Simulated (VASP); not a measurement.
# CdGeAs2 with RPBE + D3(BJ): from relaxation to properties

How well does RPBE + D3(BJ) reproduce what experiment finds for CdGeAs2? The cell is relaxed first, and properties follow on it. The steps: first try, relaxing cell and atoms (RPBE + D3(BJ)), second relaxation, single point with fields (RPBE + D3(BJ)), bands along the symmetry lines (RPBE + D3(BJ)), density of states (RPBE + D3(BJ)) and field gradients at the nuclei (RPBE + D3(BJ)). Left out of this account: 1 further run (dielectric: a response that the mesh can't converge at so small a gap). The start is a computed cell from the Materials Project.

Method: RPBE with D3(BJ); plane waves and PAW (Cd, As, Ge_d), in VASP 6.6.1.

The experiments to compare with:

“Homogeneous limit of Cd(1-x)Mn(x)GeAs(2) alloy: electrical and magnetic properties” (2014, arxiv:1401.4037) reports for CdGeAs2, tetragonal chalcopyrite, by high-resolution XRD, Rietveld refinement (undoped vertical Bridgman crystal): lattice constant a (a of pure CdGeAs2) 5.9452 ± 0.0002 Å; lattice constant c (c of pure CdGeAs2) 11.2153 ± 0.0003 Å.

Most raw output is cut from this account.

## (1) The structure

Before any relaxation, the start is as follows. Symmetry: I-42d, No. 122, tetragonal system. The conventional cell has a = 5.978 Å, b = 5.978 Å, c = 11.329 Å, α = 90.00°, β = 90.00°, γ = 90.00°. Nearest to Cd lie 4 As at 2.65 Å. As has 2 Ge at 2.45 Å and 2 Cd at 2.65 Å nearest. Nearest to Ge lie 4 As at 2.45 Å. Farther neighbours are not listed.

Coordinates:

```
Cd As Ge
1.0
    -2.98887    2.98887    5.66430
     2.98887   -2.98887    5.66430
     2.98887    2.98887   -5.66430
Cd As Ge
2 4 2
Cartesian
  0.0000 0.0000 5.6643
  2.9889 0.0000 2.8321
  1.4944 1.3224 -1.4161
  1.6665 -1.4944 7.0804
  1.4944 1.6665 4.2482
  1.3224 4.4833 1.4161
  0.0000 2.9889 2.8321
  0.0000 0.0000 0.0000
```

## (2) First try

This run is made with a changed input; what comes of it follows.

Input file INCAR:

```
SYSTEM = CdGeAs2
PREC = Accurate
ENCUT = 410
NELM = 50
ISMEAR = -1
SIGMA = 0.05
LREAL = .FALSE.
ALGO = Normal
GGA = RP
IVDW = 12
NBANDS = 44
LORBIT = 11
LWAVE = .FALSE.
LCHARG = .FALSE.
KPAR = 4
IBRION = 2
NSW = 30
ISIF = 3
EDIFFG = -0.01
EDIF = 1E-07
```

Input file POSCAR:

```
CdGeAs2
1.0
   -2.9888745628      2.9888745628      5.6642966801
    2.9888745628     -2.9888745628      5.6642966801
    2.9888745628      2.9888745628     -5.6642966801
Cd As Ge
2 4 2
Direct
    0.5000000000      0.5000000000      0.0000000000
    0.2500000000      0.7500000000      0.5000000000
    0.0962175700      0.1250000000      0.4712175700
    0.3750000000      0.9037824300      0.0287824300
    0.6537824300      0.6250000000      0.5287824300
    0.8750000000      0.3462175700      0.9712175700
    0.7500000000      0.2500000000      0.5000000000
    0.0000000000      0.0000000000      0.0000000000
```

Input file KPOINTS:

```
Automatic mesh
0
Gamma
5 5 5
0 0 0
```

Potentials, in the order of the species: Cd, As and Ge_d (PBE family, release 64).

Run with:

```bash
mpirun -np 4 vasp_std
```

The job ended after 4.2 min (4 MPI ranks of Intel Xeon Platinum 8488C (Sapphire Rapids), shared host; peak memory 1.6 GiB).

The run was stopped at its time limit, by a STOPCAR file.

By then 7 ionic steps had been finished.

The fault in the input: misspelt tag (EDIF = 1e-07). VASP ignores tags that it doesn't know, so the default applied; correct the spelling.

## (3) Relaxing cell and atoms (RPBE + D3(BJ))

The start need not lie at this functional's minimum. ISIF = 3 frees volume, shape and positions, and EDIFFG sets the threshold on forces and stress at which the search stops.

Changes to INCAR since step 2:

```diff
@@ -3,3 +3,4 @@
 ENCUT = 410
-NELM = 50
+EDIFF = 1E-06
+NELM = 100
 ISMEAR = -1
@@ -16,5 +17,4 @@
 IBRION = 2
-NSW = 30
+NSW = 60
 ISIF = 3
 EDIFFG = -0.01
-EDIF = 1E-07
```

POSCAR is that of step 2.

KPOINTS is that of step 2.

Run with:

```bash
mpirun -np 4 vasp_std
```

It took 5.6 min on 4 MPI ranks; peak memory 1.6 GiB; 21 min of CPU time.

The gap is read on the k-mesh alone, so it is an upper bound where the band edges lie off the mesh. The PAW data sets were made with PBE, which is usual practice but a small mismatch for other functionals. After so large a change of volume the plane waves of the start cell no longer fit, so the final stress carries a basis-set error. The run keeps the 8 symmetry operations of its start, so it cannot find a distortion of lower symmetry.

Step by step:

```csv
step,energy less that of the first step (eV),largest force (eV/Å),pressure (GPa),volume (Å³)
1,0.0000,0.1562,-5.90,202.41
2,-0.3274,0.1515,3.18,176.31
3,-0.3918,0.1552,0.04,183.16
4,-0.3964,0.0614,0.01,183.12
5,-0.3980,0.0327,0.00,183.09
6,-0.3987,0.0250,0.01,183.09
7,-0.3997,0.0021,-0.03,183.09
```

```csv
"conventional cell, symmetrised",before,after,change
a (Å),5.978,5.821,-2.6 %
b (Å),5.978,5.821,-2.6 %
c (Å),11.329,10.809,-4.6 %
volume (Å³/atom),25.30,22.89,-9.5 %
```

The atoms that moved most (Å, as changes of fractional coordinates times the final cell):

```csv
atom,dx,dy,dz,length
As5,0.000,-0.016,0.000,0.016
As6,0.016,0.000,0.000,0.016
As4,-0.016,0.000,0.000,0.016
As3,0.000,0.016,0.000,0.016
```

Final coordinates:

```
Cd As Ge
1.0
    -2.91026    2.91026    5.40435
     2.91026   -2.91026    5.40435
     2.91026    2.91026   -5.40435
Cd As Ge
2 4 2
Direct
  0.50000 0.50000 0.00000
  0.25000 0.75000 0.50000
  0.09900 0.12500 0.47400
  0.37500 0.90100 0.02600
  0.65100 0.62500 0.52600
  0.87500 0.34900 0.97400
  0.75000 0.25000 0.50000
  0.00000 0.00000 0.00000
```

This step gave:

```yaml
electrons: 72
bands: 44
irreducible_k_points: 18
symmetry_operations: 8
free_energy_toten: -38.36 eV
energy_at_zero_smearing: -38.36 eV
fermi_energy: 4.289 eV
pressure: -0.03303 GPa
metallic: no
valence_top_at_k: 0, 0, 0
conduction_bottom_at_k: 0, 0, 0
least_direct_gap_at_k: 0, 0, 0
scf_cycles_over_all_ionic_steps: 59
gap_on_the_k_mesh: 0.3170 eV
least_direct_gap_on_the_k_mesh: 0.3170 eV
```

It ends with a largest force of 0.002 eV/Å and a pressure of -0.03 GPa.

## (4) Second relaxation

A relaxation keeps the plane waves of the cell it began with, so it is repeated from the new cell, on a basis made for it.

INCAR is that of step 3.

Input file POSCAR:

```
CdGeAs2
1.0
   -2.9102556697      2.9102556697      5.4043501415
    2.9102556697     -2.9102556697      5.4043501415
    2.9102556697      2.9102556697     -5.4043501415
Cd As Ge
2 4 2
Direct
    0.5000000000      0.5000000000      0.0000000000
    0.2500000000      0.7500000000      0.5000000000
    0.0989998284      0.1250000000      0.4739998284
    0.3750000000      0.9010001716      0.0260001716
    0.6510001716      0.6250000000      0.5260001716
    0.8750000000      0.3489998284      0.9739998284
    0.7500000000      0.2500000000      0.5000000000
    0.0000000000      0.0000000000      0.0000000000
```

KPOINTS is that of step 3.

Run with:

```bash
mpirun -np 4 vasp_std
```

Elapsed: 2.5 min, on 4 MPI ranks; peak memory 1.6 GiB; 9.2 min of CPU time.

Little changed from the start: no atom moved by 0.005 Å and no cell edge by 0.1 %.

This step gave:

```
free energy (TOTEN)             : -38.33 eV
energy at zero smearing         : -38.33 eV
Fermi energy                    : 4.317 eV
pressure                        : -0.01583 GPa
SCF cycles over all ionic steps : 27
gap on the k-mesh               : 0.3292 eV
least direct gap on the k-mesh  : 0.3292 eV
```

It ends with forces under 0.001 eV/Å and a pressure of -0.02 GPa.

## (5) Single point with fields (RPBE + D3(BJ))

A single point on the relaxed cell gives a clean self-consistent state, with density, ELF and potential written out.

Changes to INCAR since step 4:

```diff
@@ -14,7 +14,5 @@
 LWAVE = .FALSE.
-LCHARG = .FALSE.
-KPAR = 4
-IBRION = 2
-NSW = 60
-ISIF = 3
-EDIFFG = -0.01
+LCHARG = .TRUE.
+ISIF = 2
+LELF = .TRUE.
+LVHAR = .TRUE.
```

Input file POSCAR:

```
CdGeAs2
1.0
   -2.9084617993      2.9084617993      5.3993866173
    2.9084617993     -2.9084617993      5.3993866173
    2.9084617993      2.9084617993     -5.3993866173
Cd As Ge
2 4 2
Direct
    0.5000000000      0.5000000000      0.0000000000
    0.2500000000      0.7500000000      0.5000000000
    0.0989870786      0.1250000000      0.4739870786
    0.3750000000      0.9010129214      0.0260129214
    0.6510129214      0.6250000000      0.5260129214
    0.8750000000      0.3489870786      0.9739870786
    0.7500000000      0.2500000000      0.5000000000
    0.0000000000      0.0000000000      0.0000000000
```

KPOINTS is that of step 4.

Run with:

```bash
mpirun -np 4 vasp_std
```

Run time: 93 s. Hardware: 4 MPI ranks; peak memory 0.81 GiB.

This step gave:

```yaml
scf_cycles: 15
pressure: 0.01715 GPa
```

Valence electrons inside each PAW sphere by angular momentum. Sphere charges, by row:

```csv
atom,s (e),p (e),d (e),tot (e)
Cd1,0.508,0.421,9.512,10.44
Cd2,0.508,0.421,9.512,10.44
As3,1.217,1.607,0.04,2.864
As4,1.217,1.607,0.04,2.864
As5,1.217,1.607,0.04,2.864
As6,1.217,1.607,0.04,2.864
Ge7,1.122,1.251,10.08,12.46
Ge8,1.122,1.251,10.08,12.46
```

Valence density in the ac plane of the conventional cell at fractional y = 0.000, with atoms of Cd and Ge within 0.2 Å of it. It is the smooth field of the valence electrons, not physical close to the nuclei.

Ten steps, logarithmic in the rise over the least value, from '0' (0 e/Å³) to '9' (15 e/Å³), each cell a mean:
```
9742100000001268
5422110000011235
1111111111111111
0011122222211110
0001124675321000
0000126998421000
0000126897310000
0000123554211000
0011111111111100
3211110000111122
6531100000001246
8742000000001368
8641000000001357
5421000000001135
2111000000001111
0000112232110000
0000124665310000
0000136887420000
0000135786421000
0001123554211000
1111111121111111
2211100000011122
7521000000001246
9841000000001269
```
Columns run along a (5.8 Å), rows up along c (10.8 Å), edges of the conventional cell, whose origin can differ from the input's. Atoms in or near the plane, at fractional coordinates: Cd at (0.00, 0.50), Cd at (0.50, 0.25), Ge at (0.50, 0.75), Ge at (0.00, 0.00).

ELF in the ac plane of the conventional cell at fractional y = 0.000, with atoms of Cd and Ge within 0.2 Å of it. It is the smooth field of the valence electrons, not physical close to the nuclei.

Ten even steps from '_' (0.02) to '@' (0.60), each cell a mean:
```
::++##%%++::..______..==##%%**--
**##@@@@##++--....::==**@@@@%%##
**##@@@@%%##**====++##%%@@@@%%**
::==**##@@@@%%##**%%@@@@%%**++--
__..--++%%@@%%++++##%%@@##==::__
____..--**##**::::==####==::____
______..==****----++##**--..____
__..::--++####****####**==::..__
::::==**######******####**++--::
----==**##**==::::--++####++----
::----==++==::____..--++++----::
__..------::________..::----::__
__..----::..__________..::----__
----------::..____....::--------
------====--::::::::--====------
..::::====------------====--::..
____..::------::::------::..____
______::::--::____..----::..____
____::--------____..----==--..__
..::==**++------------++**++--..
====**####++--------==**####++==
**######++==::....::--++**####**
++**##**--..________..::++####++
--==##**--..__________::++**++::
```
Columns run along a (5.8 Å), rows up along c (10.8 Å), edges of the conventional cell, whose origin can differ from the input's. Atoms in or near the plane, at fractional coordinates: Cd at (0.00, 0.50), Cd at (0.50, 0.25), Ge at (0.50, 0.75), Ge at (0.00, 0.00).

Electrostatic potential energy in the ac plane of the conventional cell at fractional y = 0.000, with atoms of Cd and Ge within 0.2 Å of it. With pseudopotentials it is smooth inside the atoms' cores, unlike the true potential.

Ten even steps from '0' (-47 eV) to '9' (3 eV), each cell a mean:
```
0158999999999720
3589999999999864
8999999999999998
9999998778899999
9999985213799999
9999971000489999
9999972001589999
9999986435899999
9999999889999999
7899999999999988
6679999999999876
6678999999999766
6678999999999766
6789999999999877
8899999999999998
9999998878999999
9999987666799999
9999976666789999
9999976666789999
9999987767899999
9999999888999999
7899999999999987
1379999999999852
0048999999999710
```
Columns run along a (5.8 Å; values clipped at the 3rd and 97th percentile), rows up along c (10.8 Å), edges of the conventional cell, whose origin can differ from the input's. Atoms in or near the plane, at fractional coordinates: Cd at (0.00, 0.50), Cd at (0.50, 0.25), Ge at (0.50, 0.75), Ge at (0.00, 0.00).

In this run the pressure is 0.02 GPa, small enough to go on.

## (6) Bands along the symmetry lines (RPBE + D3(BJ))

The mesh alone shows little of the dispersion and can miss band extrema, so KPOINTS_OPT adds a path through the symmetry points after the self-consistent cycle.

Input file INCAR:

```
SYSTEM = CdGeAs2
PREC = Accurate
ENCUT = 410
EDIFF = 1E-06
NELM = 100
ISMEAR = -1
SIGMA = 0.05
LREAL = .FALSE.
ALGO = Normal
GGA = RP
IVDW = 12
NBANDS = 56
LORBIT = 11
LWAVE = .FALSE.
LCHARG = .FALSE.
KPAR = 4
```

POSCAR is that of step 5.

KPOINTS is that of step 5.

Input file KPOINTS_OPT:

```
Line mode
12
Line-mode
Reciprocal
  0.00000000   0.00000000   0.00000000 GAMMA
  0.00000000   0.00000000   0.50000000 X

  0.00000000   0.00000000   0.50000000 X
 -0.14508011   0.14508011   0.50000000 Y

 -0.14508011   0.14508011   0.50000000 Y
 -0.32254006   0.32254006   0.32254006 S

 -0.32254006   0.32254006   0.32254006 S
  0.00000000   0.00000000   0.00000000 GAMMA

  0.00000000   0.00000000   0.00000000 GAMMA
  0.50000000   0.50000000  -0.50000000 Z

  0.50000000   0.50000000  -0.50000000 Z
  0.32254006   0.67745994  -0.32254006 S1

  0.32254006   0.67745994  -0.32254006 S1
  0.00000000   0.50000000   0.00000000 N

  0.00000000   0.50000000   0.00000000 N
  0.25000000   0.25000000   0.25000000 P

  0.25000000   0.25000000   0.25000000 P
  0.50000000   0.50000000  -0.14508011 Y1

  0.50000000   0.50000000  -0.14508011 Y1
  0.50000000   0.50000000  -0.50000000 Z

  0.00000000   0.00000000   0.50000000 X
  0.25000000   0.25000000   0.25000000 P
```

Run with:

```bash
mpirun -np 4 vasp_std
```

It took 7.1 min on 4 MPI ranks; peak memory 1.9 GiB.

Spin-orbit coupling is off here; it would split degenerate levels, and it lifts a valence top of As and Ge p states by about 0.1 eV.

Numbers from this step:

```yaml
scf_cycles: 14
bands: 56
fermi_energy: 4.316 eV
pressure: 0.002070 GPa
least_gap_on_mesh_and_path: 0.3291 eV
least_direct_gap_on_mesh_and_path: 0.3292 eV
```

Electronic bands along the path, in eV, zero at the valence-band top; v1 is the highest filled band, c1 the lowest empty one:

```csv
point,v4,v3,v2,v1,c1,c2,c3,c4
Γ,-2.68,-0.32,-0.32,0.00,0.33,1.00,1.49,2.91
0.55 of the way,-2.04,-1.78,-1.38,-0.67,1.59,1.69,2.57,3.24
X,-1.43,-1.43,-0.82,-0.82,0.80,0.80,2.47,2.47
0.55 of the way,-1.46,-1.46,-0.94,-0.94,0.94,0.94,2.73,2.73
Y,-1.53,-1.53,-1.14,-1.14,1.23,1.23,2.96,2.96
0.45 of the way,-2.16,-1.97,-1.26,-0.90,1.62,1.73,2.34,2.96
S,-2.43,-2.18,-1.22,-0.71,1.35,2.10,2.16,2.74
0.45 of the way,-2.38,-1.70,-1.37,-0.78,1.71,2.49,2.68,2.74
Γ,-2.68,-0.32,-0.32,0.00,0.33,1.00,1.49,2.91
0.45 of the way,-2.42,-1.67,-0.92,-0.92,1.20,1.74,1.89,2.55
Z,-2.27,-2.27,-1.37,-1.37,1.24,1.24,1.48,1.48
0.45 of the way,-2.45,-1.82,-1.66,-1.17,1.13,1.59,1.76,1.96
S1,-2.43,-2.18,-1.22,-0.71,1.35,2.10,2.16,2.74
0.45 of the way,-2.45,-2.09,-1.32,-0.68,1.61,2.06,2.32,3.20
N,-2.44,-1.89,-1.52,-0.95,2.05,2.07,2.67,3.56
0.45 of the way,-2.10,-1.70,-1.34,-1.05,1.58,1.93,2.55,3.06
P,-1.36,-1.36,-1.30,-1.30,1.52,1.52,2.10,2.10
0.45 of the way,-1.54,-1.42,-1.18,-0.98,1.00,1.40,2.43,2.52
Y1,-1.53,-1.53,-1.14,-1.14,1.23,1.23,2.96,2.96
0.55 of the way,-1.95,-1.95,-1.43,-1.43,1.47,1.47,2.15,2.15
Z,-2.27,-2.27,-1.37,-1.37,1.24,1.24,1.48,1.48
jump to X,-1.43,-1.43,-0.82,-0.82,0.80,0.80,2.47,2.47
0.45 of the way,-1.42,-1.42,-1.03,-1.03,1.08,1.08,2.36,2.36
P,-1.36,-1.36,-1.30,-1.30,1.52,1.52,2.10,2.10
```

Of the projections kept (Cd, As, Ge), the largest for each band there; the rest of the weight can lie on other orbitals:

```csv
point,v4,v3,v2,v1,c1,c2,c3,c4
Γ,As 0.64,As 0.71,As 0.71,As 0.75,As 0.52,Ge 0.41,As 0.38,Ge 0.61
X,As 0.65,As 0.65,As 0.71,As 0.71,As 0.47,As 0.47,As 0.39,As 0.39
Y,As 0.65,As 0.65,As 0.65,As 0.65,As 0.52,As 0.52,Ge 0.44,Ge 0.44
S,As 0.62,As 0.69,As 0.64,As 0.71,As 0.47,As 0.54,As 0.50,As 0.39
Γ,As 0.64,As 0.71,As 0.71,As 0.75,As 0.52,Ge 0.41,As 0.38,Ge 0.61
Z,As 0.59,As 0.59,As 0.72,As 0.72,As 0.47,As 0.47,As 0.40,As 0.40
```

The path finds the gap of the mesh within 0.02 eV, so the mesh comes close to both band edges.

(Continued in part 2 of 2.)

[Lines on the potential files, build, host, timing and source positions are cut from VASP's logs without a mark.]

[Logs are printed without paths, hosts, clocks, repeated set-up lines and the standing remarks that a program may print on its own settings, such as how far it seeks lower states.]

[Hosts, paths, dates, database ids (printed as entryN), source tags and the programs' standing remarks are cut or masked in the printed files.]

[A measured line is paired with the nearest computed mode of its activity, which favours agreement.]

[In band tables of VASP the shares of atoms and orbitals are scaled to a sum of 1 inside the atoms' spheres.]
